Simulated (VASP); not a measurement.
# SrCuSi (P-6m2) in VASP: a series of runs

Runs on SrCuSi. Level: PBEsol. Tasks: single point.

Everything below comes from runs of VASP 6.6.1. Logs are shortened: lines on timing, memory, paths and dates and some standing lists are left out, and cuts for length are marked.

## (1) The cell of the first run

Symmetry: P-6m2, No. 187, hexagonal system. Conventional cell: a = 4.090 Å, b = 4.090 Å, c = 4.668 Å, α = 90.00°, β = 90.00°, γ = 120.00°. Sr (site symmetry -6m2) has 6 Si at 3.32 Å and 6 Cu at 3.32 Å and 6 Sr at 4.09 Å within 4.4 Å. Si (site symmetry -6m2) has 3 Cu at 2.36 Å within 3.1 Å. Within 3.1 Å of Cu (site symmetry -6m2) lie 3 Si at 2.36 Å.

## (2) Single point, PBEsol

The input, INCAR:

```
ALGO = Normal
EDIFF = 1E-6
ENCUT = 600
GGA = PS
GGA_COMPAT = F
ISIF = 2
ISMEAR = 1
LASPH = T
LCHARG = F
LREAL = F
LWAVE = F
NBANDS = 20
NELM = 120
PREC = Accurate
SIGMA = 0.1
```

The input, KPOINTS:

```
k-points
0
Gamma
  9 9 7
```

The input, POSCAR:

```
SrCuSi
1.0
    4.0896135700      0.0000000000      0.0000000000
   -2.0448067850      3.5417092433      0.0000000000
    0.0000000000      0.0000000000      4.6678624300
Sr Si Cu
1 1 1
Direct
    0.0000000000      0.0000000000      0.0000000000
    0.6666666667      0.3333333333      0.5000000000
    0.3333333333      0.6666666667      0.5000000000
```

Potentials or basis: VASP PAW PBE potentials, release 64 (Sr_sv, Si, Cu).

Command:

```
cat potpaw_PBE.64/Sr_sv/POTCAR potpaw_PBE.64/Si/POTCAR potpaw_PBE.64/Cu/POTCAR > POTCAR
mpirun -np 1 vasp_std > vasp.out
```

OUTCAR:

```text
EDIFF = 1E-6
   ENCUT = 600
   GGA = PS
   ISIF = 2
   ISMEAR = 1
   LASPH = T
   LREAL = F
   NELM = 120
   PREC = Accurate

 ion  position               nearest neighbor table
   1  0.000  0.000  0.000-   2 3.32   3 3.32   2 3.32   3 3.32   2 3.32   2 3.32   3 3.32   3 3.32
                             2 3.32   2 3.32   3 3.32   3 3.32
   2  0.667  0.333  0.500-   3 2.36   3 2.36   3 2.36   1 3.32   1 3.32   1 3.32   1 3.32   1 3.32
                             1 3.32
   3  0.333  0.667  0.500-   2 2.36   2 2.36   2 2.36   1 3.32   1 3.32   1 3.32   1 3.32   1 3.32
                             1 3.32

  LATTYP: Found a hexagonal cell.
 ALAT       =     4.0896135700
 C/A-ratio  =     1.1413944986

  Lattice vectors:

 A1 = (   4.0896135700,   0.0000000000,   0.0000000000)
 A2 = (  -2.0448067850,   3.5417092433,   0.0000000000)
 A3 = (   0.0000000000,   0.0000000000,   4.6678624300)

Analysis of symmetry for initial positions (statically):
=====================================================================
 Subroutine PRICEL returns:
 Original cell was already a primitive cell.

 Routine SETGRP: Setting up the symmetry group for a
 hexagonal supercell.

 Subroutine GETGRP returns: Found 12 space group operations
 (whereof 12 operations were pure point group operations)
 out of a pool of 24 trial point group operations.

The static configuration has the point symmetry D_3h.

Analysis of symmetry for dynamics (positions and initial velocities):
=====================================================================
 Subroutine PRICEL returns:
 Original cell was already a primitive cell.

 Routine SETGRP: Setting up the symmetry group for a
 hexagonal supercell.

 Subroutine GETGRP returns: Found 12 space group operations
 (whereof 12 operations were pure point group operations)
 out of a pool of 24 trial point group operations.

The dynamic configuration has the point symmetry D_3h.

 Subroutine INISYM returns: Found 12 space group operations
 (whereof 12 operations are pure point group operations),
 and found     1 'primitive' translations

----------------------------------------------------------------------------------------

                                     Primitive cell

  volume of cell :      67.6104

  direct lattice vectors                    reciprocal lattice vectors
     4.089613570  0.000000000  0.000000000     0.244521880  0.141174773  0.000000000
    -2.044806785  3.541709243  0.000000000     0.000000000  0.282349547  0.000000000
     0.000000000  0.000000000  4.667862430     0.000000000  0.000000000  0.214230821

  length of vectors
     4.089613570  4.089613570  4.667862430     0.282349547  0.282349547  0.214230821

  position of ions in fractional coordinates (direct lattice)
     0.000000000  0.000000000  0.000000000
     0.666666667  0.333333333  0.500000000
     0.333333333  0.666666667  0.500000000

  ion indices of the primitive-cell ions
   primitive index   ion index
                 1           1
                 2           2
                 3           3

----------------------------------------------------------------------------------------

 KPOINTS: k-points

Automatic generation of k-mesh.
 Grid dimensions read from file:
 generate k-points for:    9    9    7

 Generating k-lattice:

  Cartesian coordinates                     Fractional coordinates (reciprocal lattice)
     0.027169098  0.015686086  0.000000000     0.111111111  0.000000000  0.000000000
     0.000000000  0.031372172  0.000000000     0.000000000  0.111111111  0.000000000
     0.000000000  0.000000000  0.030604403     0.000000000  0.000000000  0.142857143

  Length of vectors
     0.031372172  0.031372172  0.030604403

  Shift w.r.t. Gamma in fractional coordinates (k-lattice)
     0.000000000  0.000000000  0.000000000

 Subroutine IBZKPT returns following result:
 ===========================================

 Found     48 irreducible k-points:

 Following reciprocal coordinates:
            Coordinates               Weight
  0.000000  0.000000  0.000000      1.000000
  0.111111  0.000000  0.000000      6.000000
  0.222222 -0.000000  0.000000      6.000000
  0.333333  0.000000  0.000000      6.000000
  0.444444 -0.000000  0.000000      6.000000
  0.111111  0.111111  0.000000      6.000000
[... 16 lines left out ...]
  0.333333  0.222222  0.142857     24.000000
  0.333333  0.333333  0.142857      4.000000
 [... further k-points ...]
   k-points           NKPTS =     48   k-points in BZ     NKDIM =     48   number of bands    NBANDS=     20
   number of dos      NEDOS =    301   number of ions     NIONS =      3
   total plane-waves  NPLWV =  51840
   dimension x,y,z NGX =    36 NGY =   36 NGZ =   40
   dimension x,y,z NGXF=    72 NGYF=   72 NGZF=   80
   ions per type =               1   1   1
   NGX,Y,Z   is equivalent  to a cutoff of  14.63, 14.63, 14.25 a.u.
   NGXF,Y,Z  is equivalent  to a cutoff of  29.27, 29.27, 28.49 a.u.
 SYSTEM =  unknown system
   PREC   = accura    normal or accurate (medium, high low for compatibility)
   ISTART =      0    job   : 0-new  1-cont  2-samecut
   ICHARG =      2    charge: 1-file 2-atom 10-const
   ISPIN  =      1    spin polarized calculation?
   LNONCOLLINEAR =      F non collinear calculations
   LSORBIT =      F    spin-orbit coupling
   LASPH  =      T    aspherical Exc in radial PAW
   ENCUT  =  600.0 eV  44.10 Ry    6.64 a.u.   8.17  8.17  9.32*2*pi/ulx,y,z
   NELM   =    120;   NELMIN=  2; NELMDL= -5     # of ELM steps
   EDIFF  = 0.1E-05   stopping-criterion for ELM
   LREAL  =      F    real-space projection
   EDIFFG = 0.1E-04   stopping-criterion for IOM
   NSW    =      0    number of steps for IOM
   IBRION =     -1    ionic relax: 0-MD 1-quasi-New 2-CG
   NFREE  =      0    steps in history (QN), initial steepest desc. (CG)
   ISIF   =      2    stress and relaxation
   ISYM   =      2    0-nonsym 1-usesym 2-fastsym
   POTIM  = 0.5000    time-step for ionic-motion
   TEBEG  =    0.0;   TEEND  =   0.0 temperature during run
   PSTRESS=    0.0 pullay stress
   NELECT =      25.0000    total number of electrons
   NUPDOWN=      -1.0000    fix difference up-down
   EMIN   =  10.00;   EMAX   =-10.00  energy-range for DOS
   EFERMI =   0.00;   METHOD = LEGACY
   ISMEAR =     1;   SIGMA  =   0.10  broadening in eV -4-tet -1-fermi 0-gaus
   EFERMI_NEDOS =   21; number of points for ismear=-14 and -15
   IALGO  =     38    algorithm
   IMIX   =      4    mixing-type and parameters
     AMIX     =   0.40;   BMIX     =  1.00
     AMIX_MAG =   1.60;   BMIX_MAG =  1.00
  volume/ion in A,a.u.               =      22.54       152.09
  Fermi-wavevector in a.u.,A,eV,Ry     =   1.175034  2.220492 18.785630  1.380705
  Thomas-Fermi vector in A             =   2.311421
   LORBIT       =      0    0 simple, 1 ext, 2 COOP (PROOUT), +10 PAW based schemes
   GGA     = PS    functional components
   LHFCALC =     F    Hartree Fock is set to
   AEXX    =    0.0000 exact exchange contribution
   IVDW    =     0    specifies the selected vdW correction
   LEPSILON=     F    determine dielectric tensor
   LRPA    =     F    only Hartree local field effects (RPA)
 non-spin polarized calculation
 Methfessel and Paxton  Order N= 1 SIGMA  =   0.10
  energy-cutoff  :      600.00
  volume of cell :       67.61
 maximum number of plane-waves:      2281
 NGX is ok and might be reduce to    36
   NGX = 17   NGY = 17   NGZ = 19

 number of electron      25.0000012 magnetization

 Free energy of the ion-electron system (eV)
  ---------------------------------------------------
  ext. energy  EPLUGINS =         0.00000000
  ---------------------------------------------------
  free energy    TOTEN  =       -12.91978652 eV

  energy without entropy =      -12.91831973  energy(sigma->0) =      -12.91929759

 E-fermi :   3.9893     XC(G=0):  -9.8386

 val. band max:        3.9811606976   @ k =   0.4444  -0.0000   0.1429
 cond. band min:       3.9959368246   @ k =   0.4444   0.1111   0.0000
 fundamental gap:      0.0147761270
 Fermi energy:         3.9893314820

 k-point     1 :       0.0000    0.0000    0.0000
  band No.  band energies     occupation
      1     -30.7436      2.00000
      2     -12.7669      2.00000
      3     -12.7343      2.00000
      4     -12.7343      2.00000
      5      -4.6160      2.00000
      6       0.4371      2.00000
[... 12 lines left out ...]
     19       9.2325      0.00000
     20      10.0966      0.00000

 k-point     2 :       0.1111    0.0000    0.0000
  band No.  band energies     occupation
      1     -30.7413      2.00000
      2     -12.7697      2.00000
      3     -12.7611      2.00000
      4     -12.7418      2.00000
      5      -4.4743      2.00000
      6       0.3868      2.00000
[... 12 lines left out ...]
     19       9.2845      0.00000
     20      10.1531      0.00000

 k-point     3 :       0.2222   -0.0000    0.0000
  band No.  band energies     occupation
      1     -30.7357      2.00000
      2     -12.8573      2.00000
      3     -12.7608      2.00000
      4     -12.7466      2.00000
      5      -4.0748      2.00000
      6       0.2450      2.00000
[... 12 lines left out ...]
     19       9.2378      0.00000
     20      10.8771      0.00000

 k-point     4 :       0.3333    0.0000    0.0000
  band No.  band energies     occupation
      1     -30.7292      2.00000
      2     -12.9536      2.00000
      3     -12.7823      2.00000
      4     -12.7300      2.00000
      5      -3.5052      2.00000
      6       0.0210      2.00000
[... 429 lines left out ...]
 k-point    23 :       0.3333    0.2222    0.1429
  band No.  band energies     occupation
      1     -30.7228      2.00000
      2     -12.9745      2.00000
      3     -12.8667      2.00000
      4     -12.7265      2.00000
      5      -2.8254      2.00000
      6       0.0656      2.00000
[... 12 lines left out ...]
     19      11.3256      0.00000
     20      11.5183      0.00000

 k-point    24 :       0.3333    0.3333    0.1429
  band No.  band energies     occupation
      1     -30.7217      2.00000
      2     -12.9351      2.00000
      3     -12.9267      2.00000
      4     -12.7233      2.00000
      5      -2.6962      2.00000
      6       0.2411      2.00000
[... 12 lines left out ...]
     19      11.3730      0.00000
     20      12.0016      0.00000

 [... further k-points ...]

------------------------ aborting loop because EDIFF is reached ----------------------------------------

  FORCE on cell =-STRESS in cart. coord.  units (eV):
  Direction    XX          YY          ZZ          XY          YZ          ZX
  --------------------------------------------------------------------------------------
  -------------------------------------------------------------------------------------
  Total       -0.5480207     -0.5480207     -0.7007142      0.0000000     -0.0000000      0.0000000
  in kB      -12.9865662    -12.9865662    -16.6049768      0.0000000     -0.0000000      0.0000000
  external PRESSURE =     -14.1927031 kB  Pullay stress =       0.0000000 kB

 VOLUME and BASIS-vectors are now :
 -----------------------------------------------------------------------------
  energy-cutoff  :      600.00
  volume of cell :       67.61
      direct lattice vectors                 reciprocal lattice vectors
     4.089613570  0.000000000  0.000000000     0.244521880  0.141174773  0.000000000
    -2.044806785  3.541709243  0.000000000     0.000000000  0.282349547  0.000000000
     0.000000000  0.000000000  4.667862430     0.000000000  0.000000000  0.214230821

 POSITION                                       TOTAL-FORCE (eV/Angst)
 -----------------------------------------------------------------------------------
      0.00000      0.00000      0.00000         0.000000      0.000000      0.000000
      2.04481      1.18057      2.33393        -0.000000      0.000000      0.000000
     -0.00000      2.36114      2.33393         0.000000      0.000000      0.000000
 -----------------------------------------------------------------------------------
    total drift:                                0.000001     -0.000001     -0.000000

  FREE ENERGIE OF THE ION-ELECTRON SYSTEM (eV)
  ---------------------------------------------------
  free  energy   TOTEN  =       -12.9197865244 eV

  energy  without entropy=      -12.9183197277  energy(sigma->0) =      -12.91929759
```

It took 94 s on 1 thread of Intel Xeon Platinum 8488C (Sapphire Rapids), shared host; peak memory 0.27 GiB.

Results:

* Free energy: -12.9198 eV
* Pressure: -1.4 GPa
* Band gap on the k mesh: zero (an odd number of electrons rules out a gap without spin polarisation)

Stress tensor (GPa, compression positive):
```
-1.30  0.00  0.00
 0.00 -1.30  0.00
 0.00  0.00 -1.66
```

Caveat: the PAW data sets were made with another functional, which shifts forces and pressure a little.

## (3) Single point, PBEsol, non-collinear spin, zero start, spin-orbit coupling

The input, INCAR:

```
SYSTEM = SrCuSi
PREC = Accurate
ENCUT = 600
EDIFF = 1E-6
ISMEAR = 1
SIGMA = 0.1
LREAL = .FALSE.
LASPH = .TRUE.
NELM = 200
ALGO = Normal
ISIF = 2
LWAVE = .FALSE.
LCHARG = .TRUE.
MAGMOM = 0 0 0 0 0 0 0 0 0
LORBIT = 11
LSORBIT = .TRUE.
GGA_COMPAT = .FALSE.
LORBMOM = .TRUE.
LMAXMIX = 4
GGA = PS
LVHAR = .TRUE.
NBANDS = 38
```

The input, KPOINTS:

```
regular mesh
0
G
  9 9 7
  0 0 0
```

POSCAR is that of step 2.

Potentials or basis: VASP PAW PBE potentials, release 64 (Sr_sv, Si, Cu).

Command:

```
cat potpaw_PBE.64/Sr_sv/POTCAR potpaw_PBE.64/Si/POTCAR potpaw_PBE.64/Cu/POTCAR > POTCAR
mpirun -np 1 vasp_ncl > vasp.out
```

OUTCAR:

```text
SYSTEM = SrCuSi
   PREC = Accurate
   ENCUT = 600
   EDIFF = 1E-6
   ISMEAR = 1
   LREAL = .FALSE.
   LASPH = .TRUE.
   NELM = 200
   ISIF = 2
   LORBIT = 11
   LSORBIT = .TRUE.
   GGA = PS

 ion  position               nearest neighbor table
   1  0.000  0.000  0.000-   2 3.32   3 3.32   2 3.32   3 3.32   2 3.32   2 3.32   3 3.32   3 3.32
                             2 3.32   2 3.32   3 3.32   3 3.32
   2  0.667  0.333  0.500-   3 2.36   3 2.36   3 2.36   1 3.32   1 3.32   1 3.32   1 3.32   1 3.32
                             1 3.32
   3  0.333  0.667  0.500-   2 2.36   2 2.36   2 2.36   1 3.32   1 3.32   1 3.32   1 3.32   1 3.32
                             1 3.32

  LATTYP: Found a hexagonal cell.
 ALAT       =     4.0896135700
 C/A-ratio  =     1.1413944986

  Lattice vectors:

 A1 = (   4.0896135700,   0.0000000000,   0.0000000000)
 A2 = (  -2.0448067850,   3.5417092433,   0.0000000000)
 A3 = (   0.0000000000,   0.0000000000,   4.6678624300)

Analysis of symmetry for initial positions (statically):
=====================================================================
 Subroutine PRICEL returns:
 Original cell was already a primitive cell.

[... 1237 lines left out ...]
    -0.0000159    -0.0000054     0.0000000    -0.0000054     0.0000000
 l=   3
     0.0000000     0.0000000     0.0000000     0.0000000     0.0000000     0.0000000     0.0000000
     0.0000000     0.0000000     0.0000000     0.0000000     0.0000000     0.0000000     0.0000000
     0.0000000     0.0000000     0.0000000     0.0000000     0.0000000     0.0000000     0.0000000
     0.0000000     0.0000000     0.0000000     0.0000000     0.0000000     0.0000000     0.0000000
[... 29 lines left out ...]
 l=   2
     0.0000000    -0.0003472     0.0000000    -0.0003472    -0.0017237
    -0.0003472     0.0000000    -0.0009706    -0.0003071    -0.0003472
     0.0000000    -0.0009706     0.0000000    -0.0009706     0.0000000
    -0.0003472    -0.0003071    -0.0009706     0.0000000    -0.0003472
    -0.0017237    -0.0003472     0.0000000    -0.0003472     0.0000000
 l=   3
     0.0000000     0.0000000     0.0000000     0.0000000     0.0000000     0.0000000     0.0000000
     0.0000000     0.0000000     0.0000000     0.0000000     0.0000000     0.0000000     0.0000000
     0.0000000     0.0000000     0.0000000     0.0000000     0.0000000     0.0000000     0.0000000
     0.0000000     0.0000000     0.0000000     0.0000000     0.0000000     0.0000000     0.0000000
     0.0000000     0.0000000     0.0000000     0.0000000     0.0000000     0.0000000     0.0000000
     0.0000000     0.0000000     0.0000000     0.0000000     0.0000000     0.0000000     0.0000000
     0.0000000     0.0000000     0.0000000     0.0000000     0.0000000     0.0000000     0.0000000

 total charge

# of ion       s       p       d       tot
------------------------------------------
    1        2.021   5.768   0.214   8.003
    2        0.782   0.857   0.000   1.639
    3        0.522   0.388   9.124  10.034
--------------------------------------------------
tot          3.325   7.013   9.338  19.676

 magnetization (x)

# of ion       s       p       d       tot
------------------------------------------
    1        0.000   0.000   0.000   0.000
    2        0.000   0.000   0.000   0.000
    3        0.000   0.000   0.000   0.000
--------------------------------------------------
tot          0.000   0.000   0.000   0.000

 magnetization (y)

# of ion       s       p       d       tot
------------------------------------------
    1       -0.000  -0.000   0.000  -0.000
    2        0.000   0.000   0.000   0.000
    3       -0.000   0.000   0.000  -0.000
--------------------------------------------------
tot         -0.000  -0.000   0.000  -0.000

 magnetization (z)

# of ion       s       p       d       tot
------------------------------------------
    1       -0.000   0.000   0.000   0.000
    2       -0.000  -0.000   0.000  -0.000
    3       -0.000  -0.000  -0.000  -0.000
--------------------------------------------------
tot         -0.000  -0.000   0.000  -0.000
```

stdout:

```text
POSCAR found type information on POSCAR SrSiCu
 POSCAR found :  3 types and       3 ions
 scaLAPACK will be used
 -----------------------------------------------------------------------------
|                                                                             |
|                                                                             |
|     You enforced a specific xc type in the INCAR file but a different       |
|     I HOPE YOU KNOW WHAT YOU ARE DOING!                                     |
|                                                                             |
 -----------------------------------------------------------------------------

 LDA part: xc-table for (Slater+PW92), standard interpolation
 POSCAR, INCAR and KPOINTS ok, starting setup
 FFT: planning ... GRIDC
 FFT: planning ... GRID_SOFT
 FFT: planning ... GRID
 WAVECAR not read
 entering main loop
```

Wall time 15 min (1 thread of Intel Xeon Platinum 8488C (Sapphire Rapids), shared host); peak memory 0.66 GiB.

Results:

```yaml
Free_energy: -13.0149 eV
Pressure: -1.2 GPa
Net_moment: 0.00 μB per cell
Valence_electrons_inside_the_program's_atomic_spheres: Sr 8.00; Si 1.64; Cu 10.03
```

Stress tensor (GPa, compression positive):
```
-1.07  0.00  0.00
 0.00 -1.07  0.00
 0.00  0.00 -1.41
```

Moments on the atoms (μB; x, y, z):
```
Sr  0.00 0.00 0.00
Si  0.00 0.00 0.00
Cu  0.00 0.00 0.00
```

Caveat: the PAW data sets were made with another functional, which shifts forces and pressure a little.
